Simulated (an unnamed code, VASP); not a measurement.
# WSeS in two plane-wave programs

Aim: how closely do two programs agree when they are given the same cell, functional and k mesh? Of the first pair: The structure shown is the start of the unnamed-code relaxation below; VASP solves that cell, so the two are compared at the walk's first step.

Method: plane waves, with VASP 6.6.1 beside it; PBE, in the unnamed code.

## Step 1: The starting structure

The cell holds 3 atoms: 1 W, 1 Se and 1 S. Its edges and angles: a = 3.299 Å, b = 3.299 Å, c = 30.264 Å, α = 90.0°, β = 90.0°, γ = 120.0°. As first built, before any earlier steps moved the atoms or strained the cell (in the runner's words): the S of the upper face replaced by Se in a single layer of WS2. Vacuum lies along c. The height across the vacuum is the one that the program set for its solve, not the one typed.

## Step 2: unnamed code: relaxation, PBE

The unnamed code runs on its default PAW (the set named soft_2) files.

The two programs are compared at the cell with which this relaxation starts, whose forces are those of its first step.

The input, input.yaml:

```yaml
crystal:
  lattice:
    - [3.2990472, 0.0, 0.0]
    - [-1.6495236, 2.85705868, 0.0]
    - [0.0, 0.0, 19.11892362]
  atoms:
    - { symbol: W, position: [0.66666667, 0.33333333, 0.5] }
    - { symbol: Se, position: [0.0, 0.0, 0.58452647] }
    - { symbol: S, position: [0.0, 0.0, 0.41547353] }
  periodic: [true, true, false]
kpoints:
  mp_grid: { grid: [9, 9, 1] }
scf:
  occupations: { method: fermi_dirac, width: 0.05 }
hamiltonian:
  xc: pbe
  pseudopotentials: { kind: paw }
output:
  forces: true
  stress: true
relax:
  f_tol: 0.02
  max_steps: 50
  cell: {}
```

Command:

```
dft run input.yaml --threads 4 --pin off --max-ram 8192MiB --backend cpu --events-out ev --progress --plain --runs-dir out
```

Numbers of over 12 decimals in the logs are rounded to 6 here.

The log of the run:

```text
Warning: crystal.periodic: the lattice vector that does not repeat stood 0.000° off the slab's normal, 19.119 Å along it as the deck builds it. The run solves the slab on a vector along the normal, 30.264 Å long, with every atom where it was (on the deck's vector they left 15.89 Å outside them, and the widest stretch free of ions among them is 1.62 Å). A fractional position that the run reports is one of the run's ce [...]
crystal.periodic: the lattice vector that does not repeat stood 0.000° off the slab's normal, 19.119 Å along it as the deck builds it. The run solves the slab on a vector along the normal, 30.264 Å long, with every atom where it was (on the deck's vector they left 15.89 Å outside them, and the widest stretch free of ions among them is 1.62 Å). A fractional position that the run reports is one of the run's cell, which [...]
Engine: dft, x86_64-unknown-linux-gnu
Pseudopotentials: kind: paw
Pseudopotential: W, paw, valence charge 14, recommended cutoff 420 eV (normal), W.paw
Pseudopotential: Se, paw, valence charge 16, recommended cutoff 420 eV (normal), Se.paw
Pseudopotential: S, paw, valence charge 6, recommended cutoff 420 eV (normal), S.paw
Functional definition: PBE
  parameter kappa = 0.804
  parameter beta = 0.066725
  exchange = pbe_x(kappa = kappa, mu = beta*pi^2/3)
  correlation = pbe_c(beta = beta)
Crystal: 3 atoms, lattice volume = 285.258 Å³
Basis set: ecut = 420 eV, 5693 PW (Γ), exchange–correlation on 48×48×432 points (8 copies of the dense FFT grid, shifted against one another)
Bands: 22, of which v1, the nominal top of the filled ones, is band 18 counted from 1 (17 counted from 0)
Symmetry: 6 space group operations
Space group: P3m1 (ITA 156), of the structure as read, at distance tolerance 6.6e-5 Å
k-points: 12 of 81 (time reversal used)
Non-local potential: W, projectors of the file, l = 0: 3, l = 1: 2, l = 2: 2, l = 3: 1
Non-local potential: Se, projectors of the file, l = 0: 2, l = 1: 2, l = 2: 3, l = 3: 1
Non-local potential: S, projectors of the file, l = 0: 2, l = 1: 2, l = 2: 2
PAW form: soft (Blöchl's): semilocal exchange-correlation on the pseudo side does not see the compensation charge
PAW one-centre angular grid: W, 590 points (default); XC on 64 Gauss nodes
PAW one-centre angular grid: Se, 590 points (default); XC on 64 Gauss nodes
PAW one-centre angular grid: S, 110 points (default); XC on 64 Gauss nodes
Initial density: superposition of atomic densities (neutral atoms: chi_scale 0, normalization atom), corrected by the library's trained network
Initial wavefunctions: pseudopotential atomic-orbital guess
Functional: x = pbe(κ = 0.804, μ = 0.219515), c = pbe(β = 0.066725)
SCF iter   1: F=—  HF=-16757.892159 eV  |F-HF|=—  |Δ(HF+E_count)|=         —  Δρ=2.69e-3  dr2=1.25e-1  ethr=1.77e-3  ⟨swp⟩=13.8  Hψ=2064  notcnv=0
[...]
SCF iter   1: F=—  HF=-16758.019125 eV  |F-HF|=—  |Δ(HF+E_count)|=         —  Δρ=1.39e-3  dr2=8.83e-3  ethr=2.73e-5  ⟨swp⟩=3.3  Hψ=2203  notcnv=0
preconditioner: auto → Resta (q_TF=auto, 1.941 Å⁻¹)  ε∞=2.3  [insulator: Δε(μ)=1.683 eV  Ē_g=8.398 eV  σ=0.050 eV  W_gap=1.00  n_scr=18 (ndim 8)  ℏωp=9.4 eV  f_vac=0.768  D(μ)=0.00/eV (n_scr^D=0)  ε∞_Penn≈2.3  vacuum switching on, ρ_ref=5.1e-3 e/Å³]
SCF iter   2: F=—  HF=-16758.019374 eV  |F-HF|=—  |Δ(HF+E_count)|=   2.50e-4  Δρ=8.89e-4  dr2=1.70e-2  ethr=2.45e-5  ⟨swp⟩=2.8  Hψ=422  notcnv=0
SCF iter   3: F=—  HF=-16758.018015 eV  |F-HF|=—  |Δ(HF+E_count)|=   1.36e-3  Δρ=5.74e-4  dr2=1.37e-3  ethr=2.45e-5  ⟨swp⟩=2.6  Hψ=394  notcnv=0
SCF iter   4: F=—  HF=-16758.017929 eV  |F-HF|=—  |Δ(HF+E_count)|=   8.60e-5  Δρ=1.73e-4  dr2=9.02e-5  ethr=3.79e-6  ⟨swp⟩=3.2  Hψ=439  notcnv=0
SCF iter   5: F=—  HF=-16758.017927 eV  |F-HF|=—  |Δ(HF+E_count)|=   2.15e-6  Δρ=4.29e-5  dr2=1.21e-5  ethr=2.50e-7  ⟨swp⟩=3.5  Hψ=538  notcnv=0
SCF iter   6: F=—  HF=-16758.017927 eV  |F-HF|=—  |Δ(HF+E_count)|=   7.87e-9  Δρ=2.48e-5  dr2=3.66e-6  ethr=3.37e-8  ⟨swp⟩=2.9  Hψ=466  notcnv=0
SCF iter   7: F=-16758.017926 eV  HF=-16758.017926 eV  |F-HF|=1.15e-7  |Δ(HF+E_count)|=   3.17e-7  Δρ=7.72e-6  dr2=1.45e-7  ethr=8.33e-10  ⟨swp⟩=6.7  Hψ=1486  notcnv=0
SCF 3 converged in 7 iterations: F = -16758.017926 eV  dr2 = 1.45e-7
relax step   3: F+E_penalty+E_count = -16758.01792649 eV  Δ(F+E_penalty+E_count) = -5.165e-2 eV  max|allowed force component| = 8.860e-2 eV/Å  Δτ_max = 0.0385 Å  P = -0.376 N/m  Ω = 278.016 Å³  energy of the carried Pulay correction = +2.441e-4 eV  fix = [c, alpha, beta]  reactions: c -0.000 N/m  (7 SCF iters, dr2 threshold 3.00e-7 eV, accepted)
[...]
relax step   4: F+E_penalty+E_count = -16758.01844406 eV  Δ(F+E_penalty+E_count) = -5.176e-4 eV  max|allowed force component| = 2.716e-2 eV/Å  Δτ_max = 0.0047 Å  P = +0.021 N/m  Ω = 277.382 Å³  energy of the carried Pulay correction = +2.658e-4 eV  fix = [c, alpha, beta]  reactions: c +0.000 N/m  (5 SCF iters, dr2 threshold 3.00e-7 eV, accepted)
[...]
relax step   5: F+E_penalty+E_count = -16758.01848055 eV  Δ(F+E_penalty+E_count) = -3.649e-5 eV  max|allowed force component| = 8.100e-3 eV/Å  Δτ_max = 0.0023 Å  P = +0.031 N/m  Ω = 277.136 Å³  energy of the carried Pulay correction = +2.742e-4 eV  fix = [c, alpha, beta]  reactions: c +0.000 N/m  (6 SCF iters, dr2 threshold 4.61e-8 eV, accepted)
[...]
relax step   6: F+E_penalty+E_count = -16758.01820626 eV  Δ(F+E_penalty+E_count) = +2.743e-4 eV  max|allowed force component| = 7.987e-3 eV/Å  Δτ_max = 0.0000 Å  P = +0.031 N/m  Ω = 277.136 Å³  fix = [c, alpha, beta]  reactions: c +0.000 N/m  stress off target by 3.12e-2 N/m on what of the cell is left free  SCF on the basis re-selected at this cell (its energy is not comparable with the rows above)  (7 SCF iters)
basis re-selected at this cell: Δ(F+E_penalty+E_count) = +2.743e-4 eV, ΔP = +0.000 N/m vs the last step (what re-selecting the basis moved, of the pressure what is left beyond the Pulay correction that the steps carried, after the strain that the cell walked since its last selection, with what the two solves' SCF thresholds leave and, on support functions, any second-order correction that the steps lacked; it is no m [...]
SCF converged after 7 iterations
Free energy (F): -16758.018206 eV
Harris-Foulkes:  -16758.018206 eV  (|F-HF|=1.09e-11)
Internal energy: -16758.018206 eV  (E = F + TS)
E sigma→0 (E₀):  -16758.018206 eV
Fermi energy:    -4.570284 eV
--- Per-component energies (eV) ---
  E_band       = -1142.270895
  E_kinetic    = 676.323513
  E_local      = -81023.021365  (includes V_loc(G=0)·N_el)
  E_nonlocal   = -566.418093
  E_hartree    = 40053.604128
  E_xc         = -468.650850
  E_vxc        = -424.954165  (∫ρ·V_xc dr)
  E_paw        = -11074.239761  (= ΣΔE_a)
  E_vpaw       = 88.591732  (= ΣTr[D̂ρ^β])
  E_aug_tail   = -0.000670  (compensation charges beyond the density's cutoff)
  E_ewald      = 35644.384891
  E_smearing   = -0.000000  (= −TS)
  E_closure    = -0.000000  (closes the sum)
  Σ components = -16758.018206   (vs F -16758.018206, Δ=0.00e0)
--- Forces (eV/Å), atoms counted from 1 ---
  atom   1  W      0.00000000     0.00000000    -0.00618184
  atom   2  Se     0.00000000     0.00000000    -0.00180546
  atom   3  S     -0.00000000     0.00000000     0.00798681
  max |Σ_I F_I| component: 4.86e-7 eV/Å
--- 2D stress c σ (N/m, compression-positive) ---
        0.031202      -0.000000       0.000000
       -0.000000       0.031202      -0.000000
        0.000000      -0.000000       0.000000
  P = ½ c Tr σ = 0.0312 N/m
--- Relaxed structure (5 steps of the walk, 5 accepted, 1 SCFs on fresh bases) ---
  F+E_penalty+E_count = -16758.01820626 eV   max|allowed force component| = 7.987e-3 eV/Å   (the final SCF, on the basis selected at the relaxed cell)
  cell:  # Å, volume = 277.1361 Å³
    - [3.251745, 0, 0]
    - [-1.625873, 2.816094, 0]
    - [0, 0, 30.264220]
  atoms:
    - { symbol: W, position: [0.666667, 0.333333, 0.313933] }
    - { symbol: Se, position: [4.934324549294137e-17, -4.7287277120297695e-17, 0.370540] }
    - { symbol: S, position: [4.934324549294137e-17, -4.7287277120297695e-17, 0.263127] }
```

Elapsed: 12 s, on 4 threads of Intel Xeon Platinum 8375C at 2.90GHz (Ice Lake), shared host; peak memory 0.65 GiB.

## Step 3: VASP: single point, PBE, start cell, pair 1

The same cell, functional, mesh and smearing now go to VASP, with its own data sets.

Lines of VASP's logs that name or quote its potential files are left out.

The input, INCAR:

```
SYSTEM = WSeS
PREC = Accurate
ENCUT = 520
EDIFF = 1E-06
NELM = 120
ISMEAR = -1
SIGMA = 0.05
LREAL = .FALSE.
ALGO = Normal
GGA = PE
NBANDS = 15
LASPH = .TRUE.
LORBIT = 11
LWAVE = .FALSE.
LCHARG = .FALSE.
ISIF = 2
LDIPOL = .TRUE.
IDIPOL = 3
DIPOL = 0.5 0.5 0.316
LVHAR = .TRUE.
GGA_COMPAT = .FALSE.
EFERMI = MIDGAP
NELMDL = -8
KPAR = 2
```

The input, POSCAR:

```
WSeS
1.0
    3.2990470000      0.0000000000      0.0000000000
   -1.6495240000      2.8570590000      0.0000000000
    0.0000000000      0.0000000000     30.2642200000
W Se S
1 1 1
Direct
    0.6666668687      0.3333333333      0.3158667892
    0.0000000000      0.0000000000      0.3692649934
    0.0000000000      0.0000000000      0.2624685850
```

The input, KPOINTS:

```
Automatic mesh
0
Gamma
9 9 1
0 0 0
```

The projector-augmented-wave data sets are W, Se and S (PBE family, release 64).

Command:

```
mpirun -np 2 vasp_std
```

The log of the run:

```text
[banner, memory and clock lines left out]
running    2 mpi-ranks, on    1 nodes
 distrk:  each k-point on    1 cores,    2 groups
 distr:  one band on    1 cores,    1 groups

 POSCAR found type information on POSCAR W SeS
 POSCAR found :  3 types and       3 ions
 LDA part: xc-table for (Slater+PW92), standard interpolation
 POSCAR, INCAR and KPOINTS ok, starting setup
 FFT: planning ... GRIDC
 FFT: planning ... GRID_SOFT
 FFT: planning ... GRID
 WAVECAR not read
 entering main loop
       N       E                     dE             d eps       ncg     rms          rms(c)
DAV:   1     0.135803371442E+03    0.13580E+03   -0.54966E+03   360   0.831E+02
DAV:   2    -0.562764263713E+01   -0.14143E+03   -0.13300E+03   629   0.154E+02
DAV:   3    -0.235143490981E+02   -0.17887E+02   -0.17756E+02   521   0.697E+01
DAV:   4    -0.238757695425E+02   -0.36142E+00   -0.36033E+00   474   0.126E+01
DAV:   5    -0.238831432382E+02   -0.73737E-02   -0.73718E-02   451   0.168E+00
DAV:   6    -0.238834370689E+02   -0.29383E-03   -0.29383E-03   517   0.355E-01
DAV:   7    -0.238834502363E+02   -0.13167E-04   -0.13168E-04   487   0.694E-02
DAV:   8    -0.238834508692E+02   -0.63289E-06   -0.63253E-06   478   0.152E-02    0.229E+01
DAV:   9    -0.227702894496E+02    0.11132E+01   -0.33409E+00   560   0.137E+01    0.931E+00
DAV:  10    -0.226458309692E+02    0.12446E+00   -0.13041E+00   458   0.920E+00    0.565E+00
DAV:  11    -0.225359670977E+02    0.10986E+00   -0.18927E-01   465   0.395E+00    0.477E-01
DAV:  12    -0.225360041093E+02   -0.37012E-04   -0.32234E-02   514   0.123E+00    0.316E-01
DAV:  13    -0.225348729904E+02    0.11311E-02   -0.26723E-03   500   0.354E-01    0.153E-01
DAV:  14    -0.225346636026E+02    0.20939E-03   -0.29537E-04   493   0.114E-01    0.100E-01
[...]
DAV:  20    -0.225348003057E+02   -0.25352E-04   -0.87134E-07   457   0.443E-03    0.164E-03
DAV:  21    -0.225348233125E+02   -0.23007E-04   -0.63701E-07   415   0.275E-03    0.192E-03
DAV:  22    -0.225348358629E+02   -0.12550E-04   -0.27918E-07   426   0.170E-03    0.105E-03
DAV:  23    -0.225348446609E+02   -0.87980E-05   -0.24740E-07   385   0.192E-03    0.105E-03
DAV:  24    -0.225348477928E+02   -0.31318E-05   -0.11944E-07   383   0.114E-03    0.296E-04
DAV:  25    -0.225348498605E+02   -0.20677E-05   -0.38061E-08   383   0.596E-04    0.176E-04
DAV:  26    -0.225348513444E+02   -0.14839E-05   -0.28571E-08   383   0.458E-04    0.137E-04
DAV:  27    -0.225348519036E+02   -0.55922E-06   -0.97211E-09   383   0.277E-04
   1 F= -.22534852E+02 E0= -.22534852E+02  d E =-.238529E-07
```

[end of part 1 of 2]

[Lines on the potential files, build, host, timing and source positions are cut from VASP's logs without a mark.]

[Logs are printed without paths, hosts, clocks, repeated set-up lines and the standing remarks that a program may print on its own settings, such as how far it seeks lower states.]

[Hosts, paths, dates, database ids (printed as entryN), source tags and the programs' standing remarks are cut or masked in the printed files.]

[VASP runs that did not converge can be left out without a line of their own.]
